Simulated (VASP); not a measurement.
# ScCuO2 (R-3m) in VASP: further runs, part 4 of 6

VASP 6.6.1. The steps go on from the part before.

## Step 41: Equation of state, LDA, 13.13 Å³/atom

Input file INCAR:

```
PREC = Accurate
ENCUT = 800
EDIFF = 1E-6
ISMEAR = 0
SIGMA = 0.2
LREAL = False
LASPH = True
NELM = 100
ALGO = Normal
ISIF = 2
LWAVE = False
LCHARG = False
GGA = CA
ADDGRID = False
```

Input file KPOINTS:

```
Automatic mesh
0
Gamma
  4 4 4
```

Input file POSCAR:

```
ScCuO2
1.0
    1.6236693521      0.9374259375      5.7527363414
   -1.6236693521      0.9374259375      5.7527363414
    0.0000000000     -1.8748518751      5.7527363414
Cu Sc O
1 1 2
Direct
    0.0000000000      0.0000000000      0.0000000000
    0.5000000000      0.5000000000      0.5000000000
    0.8948000000      0.8948000000      0.8948000000
    0.1052000000      0.1052000000      0.1052000000
```

Run with:

```sh
$ cat potpaw_LDA.64/Cu/POTCAR potpaw_LDA.64/Sc_sv/POTCAR potpaw_LDA.64/O_h/POTCAR > POTCAR
$ mpirun -np 1 vasp_std > vasp.out
```

Run time: 80 s. Hardware: 1 thread of Intel Xeon Platinum 8559C (Emerald Rapids), shared host; peak memory 0.34 GiB.

The run converged, but some of its settings lie outside the range that counts as converged, so its numbers aren't taken as properties of the crystal.

Results:

```
Free energy            : -32.4833 eV
Largest force          : 0.662 eV/Å
Band gap on the k mesh : 2.09 eV, direct
```

Caveat: the k mesh is coarse (spacing up to 0.57 Å⁻¹), so the values aren't converged; the cutoff is under 1.25 times the usual one of these potentials, so pressure, stress and relaxed cells hold a basis-set (Pulay) error.

## Step 42: Equation of state, LDA, 12.37 Å³/atom

INCAR, as its differences from that of step 41:

```diff
@@ -4,3 +4,3 @@
 ISMEAR = 0
-SIGMA = 0.2
+SIGMA = 0.01
 LREAL = False
```

KPOINTS is that of step 41.

Input file POSCAR:

```
ScCuO2
1.0
    1.5915089906      0.9188581442      5.6387906786
   -1.5915089906      0.9188581442      5.6387906786
    0.0000000000     -1.8377162883      5.6387906786
Cu Sc O
1 1 2
Direct
    0.0000000000      0.0000000000      0.0000000000
    0.5000000000      0.5000000000      0.5000000000
    0.8948000000      0.8948000000      0.8948000000
    0.1052000000      0.1052000000      0.1052000000
```

Potentials or basis: VASP PAW LDA potentials, release 64 (Cu, Sc_sv, O_h).

Run with:

```sh
$ cat potpaw_LDA.64/Cu/POTCAR potpaw_LDA.64/Sc_sv/POTCAR potpaw_LDA.64/O_h/POTCAR > POTCAR
$ mpirun -np 1 vasp_std > vasp.out
```

It took 79 s on 1 thread of Intel Xeon Platinum 8559C (Emerald Rapids), shared host; peak memory 0.34 GiB.

The run converged, but some of its settings lie outside the range that counts as converged, so its numbers aren't taken as properties of the crystal.

What came out:

```
Free energy            : -32.6055 eV
Largest force          : 0.717 eV/Å
Band gap on the k mesh : 2.09 eV, direct
```

Caveat: the k mesh is coarse (spacing up to 0.58 Å⁻¹), so the values aren't converged; the cutoff is under 1.25 times the usual one of these potentials, so pressure, stress and relaxed cells hold a basis-set (Pulay) error.

## Step 43: Equation of state, LDA, 13.13 Å³/atom

INCAR is that of step 42.

KPOINTS is that of step 42.

Input file POSCAR:

```
ScCuO2
1.0
    1.6236693521      0.9374259375      5.7527363414
   -1.6236693521      0.9374259375      5.7527363414
    0.0000000000     -1.8748518751      5.7527363414
Cu Sc O
1 1 2
Direct
    0.0000000000      0.0000000000      0.0000000000
    0.5000000000      0.5000000000      0.5000000000
    0.8948000000      0.8948000000      0.8948000000
    0.1052000000      0.1052000000      0.1052000000
```

Run with:

```sh
$ cat potpaw_LDA.64/Cu/POTCAR potpaw_LDA.64/Sc_sv/POTCAR potpaw_LDA.64/O_h/POTCAR > POTCAR
$ mpirun -np 1 vasp_std > vasp.out
```

It took 78 s on 1 thread of Intel Xeon Platinum 8559C (Emerald Rapids), shared host; peak memory 0.34 GiB.

These settings aren't checked as converged: the numbers below hold their error.

Results:

| Property | Result |
| --- | --- |
| Free energy | -32.4833 eV |
| Largest force | 0.662 eV/Å |
| Band gap on the k mesh | 2.09 eV, direct |

Caveat: the k mesh is coarse (spacing up to 0.57 Å⁻¹), so the values aren't converged; the cutoff is under 1.25 times the usual one of these potentials, so pressure, stress and relaxed cells hold a basis-set (Pulay) error.

## Step 44: Equation of state, LDA, 12.37 Å³/atom

INCAR, as its differences from that of step 43:

```diff
@@ -1,2 +1,2 @@
-PREC = Accurate
+PREC = Low
 ENCUT = 800
@@ -4,3 +4,3 @@
 ISMEAR = 0
-SIGMA = 0.01
+SIGMA = 0.05
 LREAL = False
```

KPOINTS is that of step 43.

Input file POSCAR:

```
ScCuO2
1.0
    1.5915089906      0.9188581442      5.6387906786
   -1.5915089906      0.9188581442      5.6387906786
    0.0000000000     -1.8377162883      5.6387906786
Cu Sc O
1 1 2
Direct
    0.0000000000      0.0000000000      0.0000000000
    0.5000000000      0.5000000000      0.5000000000
    0.8948000000      0.8948000000      0.8948000000
    0.1052000000      0.1052000000      0.1052000000
```

Run with:

```sh
$ cat potpaw_LDA.64/Cu/POTCAR potpaw_LDA.64/Sc_sv/POTCAR potpaw_LDA.64/O_h/POTCAR > POTCAR
$ mpirun -np 1 vasp_std > vasp.out
```

It took 34 s on 1 thread of Intel Xeon Platinum 8559C (Emerald Rapids), shared host; peak memory 0.17 GiB.

The run converged, but some of its settings lie outside the range that counts as converged, so its numbers aren't taken as properties of the crystal.

Results:

* Free energy: -32.6067 eV
* Largest force: 0.719 eV/Å
* Band gap on the k mesh: 2.09 eV, direct

Caveat: the k mesh is coarse (spacing up to 0.58 Å⁻¹), so the values aren't converged; the cutoff is under 1.25 times the usual one of these potentials, so pressure, stress and relaxed cells hold a basis-set (Pulay) error.

## Step 45: Equation of state, LDA, 13.13 Å³/atom

INCAR is that of step 44.

KPOINTS is that of step 44.

Input file POSCAR:

```
ScCuO2
1.0
    1.6236693521      0.9374259375      5.7527363414
   -1.6236693521      0.9374259375      5.7527363414
    0.0000000000     -1.8748518751      5.7527363414
Cu Sc O
1 1 2
Direct
    0.0000000000      0.0000000000      0.0000000000
    0.5000000000      0.5000000000      0.5000000000
    0.8948000000      0.8948000000      0.8948000000
    0.1052000000      0.1052000000      0.1052000000
```

Potentials or basis: VASP PAW LDA potentials, release 64 (Cu, Sc_sv, O_h).

Run with:

```sh
$ cat potpaw_LDA.64/Cu/POTCAR potpaw_LDA.64/Sc_sv/POTCAR potpaw_LDA.64/O_h/POTCAR > POTCAR
$ mpirun -np 1 vasp_std > vasp.out
```

It took 44 s on 1 thread of Intel Xeon Platinum 8559C (Emerald Rapids), shared host; peak memory 0.17 GiB.

These settings aren't checked as converged: the numbers below hold their error.

Results:

* Free energy: -32.4853 eV
* Largest force: 0.665 eV/Å
* Band gap on the k mesh: 2.09 eV, direct

Caveat: the k mesh is coarse (spacing up to 0.57 Å⁻¹), so the values aren't converged; the cutoff is under 1.25 times the usual one of these potentials, so pressure, stress and relaxed cells hold a basis-set (Pulay) error.

## Step 46: Equation of state, LDA, 12.37 Å³/atom

INCAR, as its differences from that of step 45:

```diff
@@ -1,2 +1,2 @@
-PREC = Low
+PREC = Normal
 ENCUT = 800
```

KPOINTS is that of step 45.

Input file POSCAR:

```
ScCuO2
1.0
    1.5915089906      0.9188581442      5.6387906786
   -1.5915089906      0.9188581442      5.6387906786
    0.0000000000     -1.8377162883      5.6387906786
Cu Sc O
1 1 2
Direct
    0.0000000000      0.0000000000      0.0000000000
    0.5000000000      0.5000000000      0.5000000000
    0.8948000000      0.8948000000      0.8948000000
    0.1052000000      0.1052000000      0.1052000000
```

Run with:

```sh
$ cat potpaw_LDA.64/Cu/POTCAR potpaw_LDA.64/Sc_sv/POTCAR potpaw_LDA.64/O_h/POTCAR > POTCAR
$ mpirun -np 1 vasp_std > vasp.out
```

Run time: 51 s. Hardware: 1 thread of Intel Xeon Platinum 8559C (Emerald Rapids), shared host; peak memory 0.22 GiB.

These settings aren't checked as converged: the numbers below hold their error.

Results:

- Free energy: -32.6066 eV
- Largest force: 0.718 eV/Å
- Band gap on the k mesh: 2.09 eV, direct

Caveat: the k mesh is coarse (spacing up to 0.58 Å⁻¹), so the values aren't converged; the cutoff is under 1.25 times the usual one of these potentials, so pressure, stress and relaxed cells hold a basis-set (Pulay) error.

## Step 47: Equation of state, LDA, 13.13 Å³/atom

INCAR is that of step 46.

KPOINTS is that of step 46.

Input file POSCAR:

```
ScCuO2
1.0
    1.6236693521      0.9374259375      5.7527363414
   -1.6236693521      0.9374259375      5.7527363414
    0.0000000000     -1.8748518751      5.7527363414
Cu Sc O
1 1 2
Direct
    0.0000000000      0.0000000000      0.0000000000
    0.5000000000      0.5000000000      0.5000000000
    0.8948000000      0.8948000000      0.8948000000
    0.1052000000      0.1052000000      0.1052000000
```

Run with:

```sh
$ cat potpaw_LDA.64/Cu/POTCAR potpaw_LDA.64/Sc_sv/POTCAR potpaw_LDA.64/O_h/POTCAR > POTCAR
$ mpirun -np 1 vasp_std > vasp.out
```

It took 42 s on 1 thread of Intel Xeon Platinum 8559C (Emerald Rapids), shared host; peak memory 0.22 GiB.

These settings aren't checked as converged: the numbers below hold their error.

What came out:

```
Free energy            : -32.4851 eV
Largest force          : 0.664 eV/Å
Band gap on the k mesh : 2.09 eV, direct
```

Caveat: the k mesh is coarse (spacing up to 0.57 Å⁻¹), so the values aren't converged; the cutoff is under 1.25 times the usual one of these potentials, so pressure, stress and relaxed cells hold a basis-set (Pulay) error.

## Step 48: Equation of state, LDA, 12.37 Å³/atom

INCAR, as its differences from that of step 47:

```diff
@@ -1,2 +1,2 @@
-PREC = Normal
+PREC = Accurate
 ENCUT = 800
@@ -5,3 +5,3 @@
 SIGMA = 0.05
-LREAL = False
+LREAL = Auto
 LASPH = True
```

KPOINTS is that of step 47.

Input file POSCAR:

```
ScCuO2
1.0
    1.5915089906      0.9188581442      5.6387906786
   -1.5915089906      0.9188581442      5.6387906786
    0.0000000000     -1.8377162883      5.6387906786
Cu Sc O
1 1 2
Direct
    0.0000000000      0.0000000000      0.0000000000
    0.5000000000      0.5000000000      0.5000000000
    0.8948000000      0.8948000000      0.8948000000
    0.1052000000      0.1052000000      0.1052000000
```

Potentials or basis: VASP PAW LDA potentials, release 64 (Cu, Sc_sv, O_h).

Run with:

```sh
$ cat potpaw_LDA.64/Cu/POTCAR potpaw_LDA.64/Sc_sv/POTCAR potpaw_LDA.64/O_h/POTCAR > POTCAR
$ mpirun -np 1 vasp_std > vasp.out
```

Run time: 3.9 min. Hardware: 1 thread of Intel Xeon Platinum 8559C (Emerald Rapids), shared host; peak memory 0.36 GiB.

These settings aren't checked as converged: the numbers below hold their error.

What came out:

```yaml
Free_energy: -32.6063 eV
Largest_force: 0.717 eV/Å
Band_gap_on_the_k_mesh: 2.09 eV, direct
```

Caveat: the k mesh is coarse (spacing up to 0.58 Å⁻¹), so the values aren't converged; the cutoff is under 1.25 times the usual one of these potentials, so pressure, stress and relaxed cells hold a basis-set (Pulay) error.

## Step 49: Equation of state, LDA, 13.13 Å³/atom

INCAR is that of step 48.

KPOINTS is that of step 48.

Input file POSCAR:

```
ScCuO2
1.0
    1.6236693521      0.9374259375      5.7527363414
   -1.6236693521      0.9374259375      5.7527363414
    0.0000000000     -1.8748518751      5.7527363414
Cu Sc O
1 1 2
Direct
    0.0000000000      0.0000000000      0.0000000000
    0.5000000000      0.5000000000      0.5000000000
    0.8948000000      0.8948000000      0.8948000000
    0.1052000000      0.1052000000      0.1052000000
```

Run with:

```sh
$ cat potpaw_LDA.64/Cu/POTCAR potpaw_LDA.64/Sc_sv/POTCAR potpaw_LDA.64/O_h/POTCAR > POTCAR
$ mpirun -np 1 vasp_std > vasp.out
```

It took 3.8 min on 1 thread of Intel Xeon Platinum 8559C (Emerald Rapids), shared host; peak memory 0.35 GiB.

These settings aren't checked as converged: the numbers below hold their error.

Results:

| Item | Value |
| --- | --- |
| Free energy | -32.4841 eV |
| Largest force | 0.661 eV/Å |
| Band gap on the k mesh | 2.09 eV, direct |

Caveat: the k mesh is coarse (spacing up to 0.57 Å⁻¹), so the values aren't converged; the cutoff is under 1.25 times the usual one of these potentials, so pressure, stress and relaxed cells hold a basis-set (Pulay) error.

## Step 50: Equation of state, LDA, 12.37 Å³/atom

INCAR, as its differences from that of step 49:

```diff
@@ -2,6 +2,6 @@
 ENCUT = 800
-EDIFF = 1E-6
+EDIFF = 0.01
 ISMEAR = 0
 SIGMA = 0.05
-LREAL = Auto
+LREAL = False
 LASPH = True
```

KPOINTS is that of step 49.

Input file POSCAR:

```
ScCuO2
1.0
    1.5915089906      0.9188581442      5.6387906786
   -1.5915089906      0.9188581442      5.6387906786
    0.0000000000     -1.8377162883      5.6387906786
Cu Sc O
1 1 2
Direct
    0.0000000000      0.0000000000      0.0000000000
    0.5000000000      0.5000000000      0.5000000000
    0.8948000000      0.8948000000      0.8948000000
    0.1052000000      0.1052000000      0.1052000000
```

Run with:

```sh
$ cat potpaw_LDA.64/Cu/POTCAR potpaw_LDA.64/Sc_sv/POTCAR potpaw_LDA.64/O_h/POTCAR > POTCAR
$ mpirun -np 1 vasp_std > vasp.out
```

It took 42 s on 1 thread of Intel Xeon Platinum 8559C (Emerald Rapids), shared host; peak memory 0.33 GiB.

The run converged, but some of its settings lie outside the range that counts as converged, so its numbers aren't taken as properties of the crystal.

What came out:

```yaml
Free_energy: -32.6057 eV
Largest_force: 0.708 eV/Å
Band_gap_on_the_k_mesh: 2.10 eV, direct
```

Caveat: the k mesh is coarse (spacing up to 0.58 Å⁻¹), so the values aren't converged; the cutoff is under 1.25 times the usual one of these potentials, so pressure, stress and relaxed cells hold a basis-set (Pulay) error.

## Step 51: Equation of state, LDA, 13.13 Å³/atom

INCAR is that of step 50.

KPOINTS is that of step 50.

Input file POSCAR:

```
ScCuO2
1.0
    1.6236693521      0.9374259375      5.7527363414
   -1.6236693521      0.9374259375      5.7527363414
    0.0000000000     -1.8748518751      5.7527363414
Cu Sc O
1 1 2
Direct
    0.0000000000      0.0000000000      0.0000000000
    0.5000000000      0.5000000000      0.5000000000
    0.8948000000      0.8948000000      0.8948000000
    0.1052000000      0.1052000000      0.1052000000
```

Potentials or basis: VASP PAW LDA potentials, release 64 (Cu, Sc_sv, O_h).

Run with:

```sh
$ cat potpaw_LDA.64/Cu/POTCAR potpaw_LDA.64/Sc_sv/POTCAR potpaw_LDA.64/O_h/POTCAR > POTCAR
$ mpirun -np 1 vasp_std > vasp.out
```

Run time: 72 s. Hardware: 1 thread of Intel Xeon Platinum 8559C (Emerald Rapids), shared host; peak memory 0.34 GiB.

The run converged, but some of its settings lie outside the range that counts as converged, so its numbers aren't taken as properties of the crystal.

What came out:

| Quantity | Value |
| --- | --- |
| Free energy | -32.4829 eV |
| Largest force | 0.683 eV/Å |
| Band gap on the k mesh | 2.12 eV, direct |

Caveat: the k mesh is coarse (spacing up to 0.57 Å⁻¹), so the values aren't converged; the cutoff is under 1.25 times the usual one of these potentials, so pressure, stress and relaxed cells hold a basis-set (Pulay) error.

## Step 52: Equation of state, LDA, 12.37 Å³/atom

INCAR, as its differences from that of step 51:

```diff
@@ -2,3 +2,3 @@
 ENCUT = 800
-EDIFF = 0.01
+EDIFF = 0.001
 ISMEAR = 0
```

KPOINTS is that of step 51.

Input file POSCAR:

```
ScCuO2
1.0
    1.5915089906      0.9188581442      5.6387906786
   -1.5915089906      0.9188581442      5.6387906786
    0.0000000000     -1.8377162883      5.6387906786
Cu Sc O
1 1 2
Direct
    0.0000000000      0.0000000000      0.0000000000
    0.5000000000      0.5000000000      0.5000000000
    0.8948000000      0.8948000000      0.8948000000
    0.1052000000      0.1052000000      0.1052000000
```

Run with:

```sh
$ cat potpaw_LDA.64/Cu/POTCAR potpaw_LDA.64/Sc_sv/POTCAR potpaw_LDA.64/O_h/POTCAR > POTCAR
$ mpirun -np 1 vasp_std > vasp.out
```

It took 53 s on 1 thread of Intel Xeon Platinum 8559C (Emerald Rapids), shared host; peak memory 0.34 GiB.

These settings aren't checked as converged: the numbers below hold their error.

Results:

- Free energy: -32.6056 eV
- Largest force: 0.706 eV/Å
- Band gap on the k mesh: 2.11 eV, direct

Caveat: the k mesh is coarse (spacing up to 0.58 Å⁻¹), so the values aren't converged; the cutoff is under 1.25 times the usual one of these potentials, so pressure, stress and relaxed cells hold a basis-set (Pulay) error.

## Step 53: Equation of state, LDA, 13.13 Å³/atom

INCAR is that of step 52.

KPOINTS is that of step 52.

Input file POSCAR:

```
ScCuO2
1.0
    1.6236693521      0.9374259375      5.7527363414
   -1.6236693521      0.9374259375      5.7527363414
    0.0000000000     -1.8748518751      5.7527363414
Cu Sc O
1 1 2
Direct
    0.0000000000      0.0000000000      0.0000000000
    0.5000000000      0.5000000000      0.5000000000
    0.8948000000      0.8948000000      0.8948000000
    0.1052000000      0.1052000000      0.1052000000
```

Run with:

```sh
$ cat potpaw_LDA.64/Cu/POTCAR potpaw_LDA.64/Sc_sv/POTCAR potpaw_LDA.64/O_h/POTCAR > POTCAR
$ mpirun -np 1 vasp_std > vasp.out
```

It took 54 s on 1 thread of Intel Xeon Platinum 8559C (Emerald Rapids), shared host; peak memory 0.34 GiB.

The run converged, but some of its settings lie outside the range that counts as converged, so its numbers aren't taken as properties of the crystal.

What came out:

```
Free energy            : -32.4833 eV
Largest force          : 0.617 eV/Å
Band gap on the k mesh : 2.10 eV, direct
```

Caveat: the k mesh is coarse (spacing up to 0.57 Å⁻¹), so the values aren't converged; the cutoff is under 1.25 times the usual one of these potentials, so pressure, stress and relaxed cells hold a basis-set (Pulay) error.

## Step 54: Equation of state, LDA, 12.37 Å³/atom

INCAR, as its differences from that of step 53:

```diff
@@ -2,3 +2,3 @@
 ENCUT = 800
-EDIFF = 0.001
+EDIFF = 1E-4
 ISMEAR = 0
```

KPOINTS is that of step 53.

Input file POSCAR:

```
ScCuO2
1.0
    1.5915089906      0.9188581442      5.6387906786
   -1.5915089906      0.9188581442      5.6387906786
    0.0000000000     -1.8377162883      5.6387906786
Cu Sc O
1 1 2
Direct
    0.0000000000      0.0000000000      0.0000000000
    0.5000000000      0.5000000000      0.5000000000
    0.8948000000      0.8948000000      0.8948000000
    0.1052000000      0.1052000000      0.1052000000
```

Potentials or basis: VASP PAW LDA potentials, release 64 (Cu, Sc_sv, O_h).

Run with:

```sh
$ cat potpaw_LDA.64/Cu/POTCAR potpaw_LDA.64/Sc_sv/POTCAR potpaw_LDA.64/O_h/POTCAR > POTCAR
$ mpirun -np 1 vasp_std > vasp.out
```

It took 54 s on 1 thread of Intel Xeon Platinum 8559C (Emerald Rapids), shared host; peak memory 0.33 GiB.

The run converged, but some of its settings lie outside the range that counts as converged, so its numbers aren't taken as properties of the crystal.

What came out:

- Free energy: -32.6056 eV
- Largest force: 0.710 eV/Å
- Band gap on the k mesh: 2.10 eV, direct

Caveat: the k mesh is coarse (spacing up to 0.58 Å⁻¹), so the values aren't converged; the cutoff is under 1.25 times the usual one of these potentials, so pressure, stress and relaxed cells hold a basis-set (Pulay) error.

## Step 55: Equation of state, LDA, 13.13 Å³/atom

INCAR is that of step 54.

KPOINTS is that of step 54.

Input file POSCAR:

```
ScCuO2
1.0
    1.6236693521      0.9374259375      5.7527363414
   -1.6236693521      0.9374259375      5.7527363414
    0.0000000000     -1.8748518751      5.7527363414
Cu Sc O
1 1 2
Direct
    0.0000000000      0.0000000000      0.0000000000
    0.5000000000      0.5000000000      0.5000000000
    0.8948000000      0.8948000000      0.8948000000
    0.1052000000      0.1052000000      0.1052000000
```

Run with:

```sh
$ cat potpaw_LDA.64/Cu/POTCAR potpaw_LDA.64/Sc_sv/POTCAR potpaw_LDA.64/O_h/POTCAR > POTCAR
$ mpirun -np 1 vasp_std > vasp.out
```

It took 61 s on 1 thread of Intel Xeon Platinum 8559C (Emerald Rapids), shared host; peak memory 0.34 GiB.

The run converged, but some of its settings lie outside the range that counts as converged, so its numbers aren't taken as properties of the crystal.

Results:

* Free energy: -32.4833 eV
* Largest force: 0.650 eV/Å
* Band gap on the k mesh: 2.09 eV, direct

Caveat: the k mesh is coarse (spacing up to 0.57 Å⁻¹), so the values aren't converged; the cutoff is under 1.25 times the usual one of these potentials, so pressure, stress and relaxed cells hold a basis-set (Pulay) error.

## Step 56: Equation of state, LDA, 12.37 Å³/atom

INCAR, as its differences from that of step 55:

```diff
@@ -2,3 +2,3 @@
 ENCUT = 800
-EDIFF = 1E-4
+EDIFF = 1E-5
 ISMEAR = 0
```

KPOINTS is that of step 55.

Input file POSCAR:

```
ScCuO2
1.0
    1.5915089906      0.9188581442      5.6387906786
   -1.5915089906      0.9188581442      5.6387906786
    0.0000000000     -1.8377162883      5.6387906786
Cu Sc O
1 1 2
Direct
    0.0000000000      0.0000000000      0.0000000000
    0.5000000000      0.5000000000      0.5000000000
    0.8948000000      0.8948000000      0.8948000000
    0.1052000000      0.1052000000      0.1052000000
```

Run with:

```sh
$ cat potpaw_LDA.64/Cu/POTCAR potpaw_LDA.64/Sc_sv/POTCAR potpaw_LDA.64/O_h/POTCAR > POTCAR
$ mpirun -np 1 vasp_std > vasp.out
```

It took 1.9 min on 1 thread of Intel Xeon Platinum 8559C (Emerald Rapids), shared host; peak memory 0.34 GiB.

These settings aren't checked as converged: the numbers below hold their error.

What came out:

```
Free energy            : -32.6055 eV
Largest force          : 0.715 eV/Å
Band gap on the k mesh : 2.09 eV, direct
```

Caveat: the k mesh is coarse (spacing up to 0.58 Å⁻¹), so the values aren't converged; the cutoff is under 1.25 times the usual one of these potentials, so pressure, stress and relaxed cells hold a basis-set (Pulay) error.

(Continued in part 5 of 6.)
